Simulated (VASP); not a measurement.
# BaGaSi in VASP: work function with PBE

Aim: the work function of BaGaSi with PBE.

Everything below comes from runs of VASP 6.6.1. Logs are shortened: lines on timing, memory, paths and dates and some standing lists are left out, and cuts for length are marked.

## (1) The cell of the first run

The cell holds a slab with vacuum, 12 atoms: a = 4.238 Å, b = 6.694 Å, c = 24.983 Å, α = 90.00°, β = 90.00°, γ = 108.45°.

## (2) Work function, PBE (the (1 0 1) slab of BaGaSi, cut from the database cell, not relaxed)

Input file INCAR:

```
SYSTEM = BaGaSi
  PREC = Accurate
  ENCUT = 520
  EDIFF = 1E-6
  ISMEAR = 0
  SIGMA = 0.05
  LREAL = .FALSE.
  LASPH = .TRUE.
  NELM = 100
  ALGO = Normal
  ISIF = 2
  LWAVE = .FALSE.
  LCHARG = .TRUE.
  LDIPOL = .TRUE.
  IDIPOL = 3
  DIPOL = 0.5 0.5 0.500
  GGA = PE
  LELF = .TRUE.
  LVHAR = .TRUE.
  LVACPOTAV = .TRUE.
```

Input file KPOINTS:

```
regular mesh
0
G
  7 7 1
  0 0 0
```

Input file POSCAR:

```
BaGaSi
1.0
    4.2377999970      0.0000000000      0.0000000000
   -2.1188999985      6.3501011261      0.0000000000
    0.0000000000      0.0000000000     24.9833964079
Ga Ba Si
4 4 4
Direct
    0.3891776932      0.7783553964      0.3001993755
    0.0561909317      0.1123818733      0.4200797500
    0.7232041702      0.4464083503      0.5399601244
    0.3902174086      0.7804348273      0.6598404989
    0.6670132385      0.3340264770      0.3201794383
    0.3340264770      0.6680529539      0.4400598128
    0.0010397155      0.0020794309      0.5599401872
    0.6680529540      0.3361059079      0.6798205617
    0.9448487838      0.8896975576      0.3401595011
    0.6118620223      0.2237240346      0.4600398756
    0.2788752608      0.5577505115      0.5799202500
    0.9458884993      0.8917769885      0.6998006245
```

Potentials or basis: VASP PAW PBE potentials, release 64 (Ga_d, Ba_sv, Si).

Command:

```bash
> cat potpaw_PBE.64/Ga_d/POTCAR potpaw_PBE.64/Ba_sv/POTCAR potpaw_PBE.64/Si/POTCAR > POTCAR
> mpirun -np 1 vasp_std > vasp.out
```

OUTCAR:

```text
SYSTEM = BaGaSi
   PREC = Accurate
   ENCUT = 520
   EDIFF = 1E-6
   ISMEAR = 0
   LREAL = .FALSE.
   LASPH = .TRUE.
   NELM = 100
   ISIF = 2
   GGA = PE

 ion  position               nearest neighbor table
   1  0.389  0.778  0.300-   9 2.45   9 2.45   5 3.56   5 3.56   5 3.56   6 3.56
   2  0.056  0.112  0.420-  10 2.45   9 2.45  10 2.45   6 3.56   5 3.56   7 3.56   6 3.56   6 3.56
                             5 3.56
   3  0.723  0.446  0.540-  10 2.45  11 2.45  11 2.45   6 3.56   7 3.56   6 3.56   7 3.56   7 3.56
                             8 3.56
   4  0.390  0.780  0.660-  12 2.45  11 2.45  12 2.45   8 3.56   7 3.56   8 3.56   8 3.56   7 3.56

   5  0.667  0.334  0.320-   9 3.56   1 3.56   2 3.56   9 3.56   1 3.56   9 3.56   1 3.56   2 3.56
                            10 3.56   6 4.24   6 4.24
   6  0.334  0.668  0.440-   3 3.56  10 3.56   2 3.56   9 3.56  11 3.56   3 3.56  10 3.56   2 3.56
                             2 3.56  10 3.56   9 3.56   1 3.56   7 4.24   7 4.24   5 4.24   5 4.24
   7  0.001  0.002  0.560-  10 3.56   3 3.56  11 3.56   4 3.56   2 3.56  10 3.56   3 3.56  11 3.56
                             3 3.56  11 3.56  12 3.56   4 3.56   6 4.24   6 4.24   8 4.24   8 4.24
   8  0.668  0.336  0.680-   4 3.56  12 3.56  11 3.56   4 3.56  12 3.56  12 3.56   4 3.56  11 3.56
                             3 3.56   7 4.24   7 4.24
   9  0.945  0.890  0.340-   1 2.45   2 2.45   1 2.45   5 3.56   6 3.56   5 3.56   5 3.56   6 3.56

  10  0.612  0.224  0.460-   3 2.45   2 2.45   2 2.45   7 3.56   6 3.56   7 3.56   6 3.56   6 3.56
                             5 3.56
  11  0.279  0.558  0.580-   3 2.45   4 2.45   3 2.45   7 3.56   8 3.56   6 3.56   7 3.56   7 3.56
                             8 3.56
  12  0.946  0.892  0.700-   4 2.45   4 2.45   8 3.56   8 3.56   8 3.56   7 3.56

  LATTYP: Found a base centered orthorhombic cell.
 ALAT       =     4.2377999970
 B/A-ratio  =     2.9968857098
 C/A-ratio  =     5.8953693958

  Lattice vectors:

 A1 = (   2.1188999985,  -6.3501011261,   0.0000000000)
 A2 = (   2.1188999985,   6.3501011261,   0.0000000000)
 A3 = (   0.0000000000,   0.0000000000,  24.9833964079)

Analysis of symmetry for initial positions (statically):
=====================================================================
 Subroutine PRICEL returns:
 Original cell was already a primitive cell.

 Routine SETGRP: Setting up the symmetry group for a
 base centered orthorhombic supercell.

 Subroutine GETGRP returns: Found  2 space group operations
 (whereof  2 operations were pure point group operations)
 out of a pool of  8 trial point group operations.

The static configuration has the point symmetry C_1h.

Analysis of symmetry for dynamics (positions and initial velocities):
=====================================================================
 Subroutine PRICEL returns:
 Original cell was already a primitive cell.

 Routine SETGRP: Setting up the symmetry group for a
 base centered orthorhombic supercell.

 Subroutine GETGRP returns: Found  2 space group operations
 (whereof  2 operations were pure point group operations)
 out of a pool of  8 trial point group operations.

The dynamic configuration has the point symmetry C_1h.

 Subroutine INISYM returns: Found  2 space group operations
 (whereof  2 operations are pure point group operations),
 and found     1 'primitive' translations

----------------------------------------------------------------------------------------

                                     Primitive cell

  volume of cell :     672.3147

  direct lattice vectors                    reciprocal lattice vectors
     4.237799997  0.000000000  0.000000000     0.235971495  0.078738904  0.000000000
    -2.118899998  6.350101126  0.000000000     0.000000000  0.157477807  0.000000000
     0.000000000  0.000000000 24.983396408     0.000000000  0.000000000  0.040026583

  length of vectors
     4.237799997  6.694290217 24.983396408     0.248761656  0.157477807  0.040026583

  position of ions in fractional coordinates (direct lattice)
     0.389177693  0.778355396  0.300199376
     0.056190932  0.112381873  0.420079750
     0.723204170  0.446408350  0.539960124
     0.390217409  0.780434827  0.659840499
     0.667013238  0.334026477  0.320179438
     0.334026477  0.668052954  0.440059813
     0.001039715  0.002079431  0.559940187
     0.668052954  0.336105908  0.679820562
     0.944848784  0.889697558  0.340159501
     0.611862022  0.223724035  0.460039876
     0.278875261  0.557750511  0.579920250
     0.945888499  0.891776988  0.699800624

[... 34 lines left out ...]
     0.000000000  0.000000000  0.000000000

 Subroutine IBZKPT returns following result:
 ===========================================

 Found     16 irreducible k-points:

 Following reciprocal coordinates:
            Coordinates               Weight
  0.000000  0.000000  0.000000      1.000000
  0.142857  0.000000  0.000000      4.000000
  0.285714  0.000000  0.000000      4.000000
  0.428571  0.000000  0.000000      4.000000
  0.000000  0.142857  0.000000      2.000000
  0.142857  0.142857  0.000000      4.000000
[... 8 lines left out ...]
  0.000000  0.428571  0.000000      2.000000
  0.142857  0.428571  0.000000      2.000000
   k-points           NKPTS =     16   k-points in BZ     NKDIM =     16   number of bands    NBANDS=     64
   number of dos      NEDOS =    301   number of ions     NIONS =     12
   total plane-waves  NPLWV = 307200
   dimension x,y,z NGX =    32 NGY =   50 NGZ =  192
   dimension x,y,z NGXF=    64 NGYF=  100 NGZF=  384
   ions per type =               4   4   4
   NGX,Y,Z   is equivalent  to a cutoff of  12.55, 12.42, 12.78 a.u.
   NGXF,Y,Z  is equivalent  to a cutoff of  25.11, 24.83, 25.55 a.u.
 SYSTEM =  BaGaSi
   PREC   = accura    normal or accurate (medium, high low for compatibility)
   ISTART =      0    job   : 0-new  1-cont  2-samecut
   ICHARG =      2    charge: 1-file 2-atom 10-const
   ISPIN  =      1    spin polarized calculation?
   LNONCOLLINEAR =      F non collinear calculations
   LSORBIT =      F    spin-orbit coupling
   LASPH  =      T    aspherical Exc in radial PAW
   ENCUT  =  520.0 eV  38.22 Ry    6.18 a.u.   7.88 12.45 46.45*2*pi/ulx,y,z
   NELM   =    100;   NELMIN=  2; NELMDL= -5     # of ELM steps
   EDIFF  = 0.1E-05   stopping-criterion for ELM
   LREAL  =      F    real-space projection
   EDIFFG = 0.1E-04   stopping-criterion for IOM
   NSW    =      0    number of steps for IOM
   IBRION =     -1    ionic relax: 0-MD 1-quasi-New 2-CG
   NFREE  =      0    steps in history (QN), initial steepest desc. (CG)
   ISIF   =      2    stress and relaxation
   ISYM   =      2    0-nonsym 1-usesym 2-fastsym
   POTIM  = 0.5000    time-step for ionic-motion
   TEBEG  =    0.0;   TEEND  =   0.0 temperature during run
   PSTRESS=    0.0 pullay stress
   NELECT =     108.0000    total number of electrons
   NUPDOWN=      -1.0000    fix difference up-down
   EMIN   =  10.00;   EMAX   =-10.00  energy-range for DOS
   EFERMI =   0.00;   METHOD = LEGACY
   ISMEAR =     0;   SIGMA  =   0.05  broadening in eV -4-tet -1-fermi 0-gaus
   EFERMI_NEDOS =   21; number of points for ismear=-14 and -15
   IALGO  =     38    algorithm
   IMIX   =      4    mixing-type and parameters
     AMIX     =   0.40;   BMIX     =  1.00
     AMIX_MAG =   1.60;   BMIX_MAG =  1.00
  volume/ion in A,a.u.               =      56.03       378.08
  Fermi-wavevector in a.u.,A,eV,Ry     =   0.889936  1.681734 10.775614  0.791985
  Thomas-Fermi vector in A             =   2.011561
   LORBIT       =      0    0 simple, 1 ext, 2 COOP (PROOUT), +10 PAW based schemes
   GGA     = PE    functional components
   LHFCALC =     F    Hartree Fock is set to
   AEXX    =    0.0000 exact exchange contribution
   IVDW    =     0    specifies the selected vdW correction
   LEPSILON=     F    determine dielectric tensor
   LRPA    =     F    only Hartree local field effects (RPA)
 non-spin polarized calculation
 Gauss-broadening in eV      SIGMA  =   0.05
  energy-cutoff  :      520.00
  volume of cell :      672.31
 maximum number of plane-waves:     18142
   NGX = 15   NGY = 25   NGZ = 93

 dipolmoment           0.000000      0.000000     -0.523748 electrons x Angstroem

 number of electron     108.0000025 magnetization

 dipolmoment           0.000000      0.000000      0.042373 electrons x Angstroem

 Free energy of the ion-electron system (eV)
  ---------------------------------------------------
  ext. energy  EPLUGINS =         0.00000000
  ---------------------------------------------------
  free energy    TOTEN  =       -44.21597966 eV

  energy without entropy =      -44.20949438  energy(sigma->0) =      -44.21273702

 E-fermi :   0.1800     XC(G=0):  -5.1965

 val. band max:        0.1307074876   @ k =   0.0000   0.2857   0.0000
 cond. band min:       0.1938592715   @ k =   0.4286   0.0000   0.0000
 fundamental gap:      0.0631517839
 Fermi energy:         0.1800150456

 k-point     1 :       0.0000    0.0000    0.0000
  band No.  band energies     occupation
      1     -28.1205      2.00000
      2     -28.0835      2.00000
      3     -27.6199      2.00000
      4     -27.5685      2.00000
      5     -14.4579      2.00000
      6     -14.4413      2.00000
[... 1061 lines left out ...]
     63       2.4503      0.00000
     64       2.4988      0.00000

------------------------ aborting loop because EDIFF is reached ----------------------------------------

  FORCE on cell =-STRESS in cart. coord.  units (eV):
  Direction    XX          YY          ZZ          XY          YZ          ZX
  --------------------------------------------------------------------------------------
  -------------------------------------------------------------------------------------
  Total        1.8513848     -1.1491940      2.0529769      0.0000000      4.1525218      0.0000000
  in kB        4.4119919     -2.7386174      4.8924011      0.0000000      9.8957775      0.0000000
  external PRESSURE =       2.1885919 kB  Pullay stress =       0.0000000 kB

 VOLUME and BASIS-vectors are now :
 -----------------------------------------------------------------------------
  energy-cutoff  :      520.00
  volume of cell :      672.31
      direct lattice vectors                 reciprocal lattice vectors
     4.237799997  0.000000000  0.000000000     0.235971495  0.078738904  0.000000000
    -2.118899998  6.350101126  0.000000000     0.000000000  0.157477807  0.000000000
     0.000000000  0.000000000 24.983396408     0.000000000  0.000000000  0.040026583

 POSITION                                       TOTAL-FORCE (eV/Angst)
 -----------------------------------------------------------------------------------
     -0.00000      4.94264      7.50000        -0.000000     -0.708846     -0.105908
     -0.00000      0.71364     10.49502         0.000000      0.096043      0.019074
      2.11890      2.83474     13.49004        -0.000000     -0.051213     -0.101567
     -0.00000      4.95584     16.48506        -0.000000      0.146781      0.056275
      2.11890      2.12110      7.99917        -0.000000     -0.091962     -0.379374
      0.00000      4.24220     10.99419        -0.000000      0.063008      0.054358
      0.00000      0.01320     13.98921        -0.000000     -0.069031     -0.116713
      2.11890      2.13431     16.98423        -0.000000      0.001966      0.485119
      2.11890      5.64967      8.49834         0.000000      0.317892      0.253570
      2.11890      1.42067     11.49336         0.000000      0.140833      0.091838
      0.00000      3.54177     14.48838         0.000000     -0.227842     -0.070913
      2.11890      5.66287     17.48340         0.000000      0.382373     -0.185760
 -----------------------------------------------------------------------------------
    total drift:                                0.000069      0.000407      0.003921

  FREE ENERGIE OF THE ION-ELECTRON SYSTEM (eV)
  ---------------------------------------------------
  free  energy   TOTEN  =       -44.2159796613 eV

  energy  without entropy=      -44.2094943759  energy(sigma->0) =      -44.21273702

 vacuum level on the upper side and lower side of the slab         3.934         3.650
```

Wall time 17 min (1 thread of Intel Xeon Platinum 8488C (Sapphire Rapids), shared host); peak memory 0.98 GiB.

Results:

* Free energy: -44.2160 eV
* Largest force: 0.717 eV/Å
* Band gap on the k mesh: none (metal or under the smearing width)
* Work function of the upper face: 3.75 eV
* Work function of the lower face: 3.47 eV

Forces on the atoms (eV/Å):
```
Ga   0.000 -0.709 -0.106
Ga   0.000  0.096  0.019
Ga   0.000 -0.051 -0.102
Ga   0.000  0.147  0.056
Ba   0.000 -0.092 -0.379
Ba   0.000  0.063  0.054
Ba   0.000 -0.069 -0.117
Ba   0.000  0.002  0.485
Si   0.000  0.318  0.254
Si   0.000  0.141  0.092
Si   0.000 -0.228 -0.071
Si   0.000  0.382 -0.186
```

The run has no spin-orbit coupling, so splittings on Ba are missing.
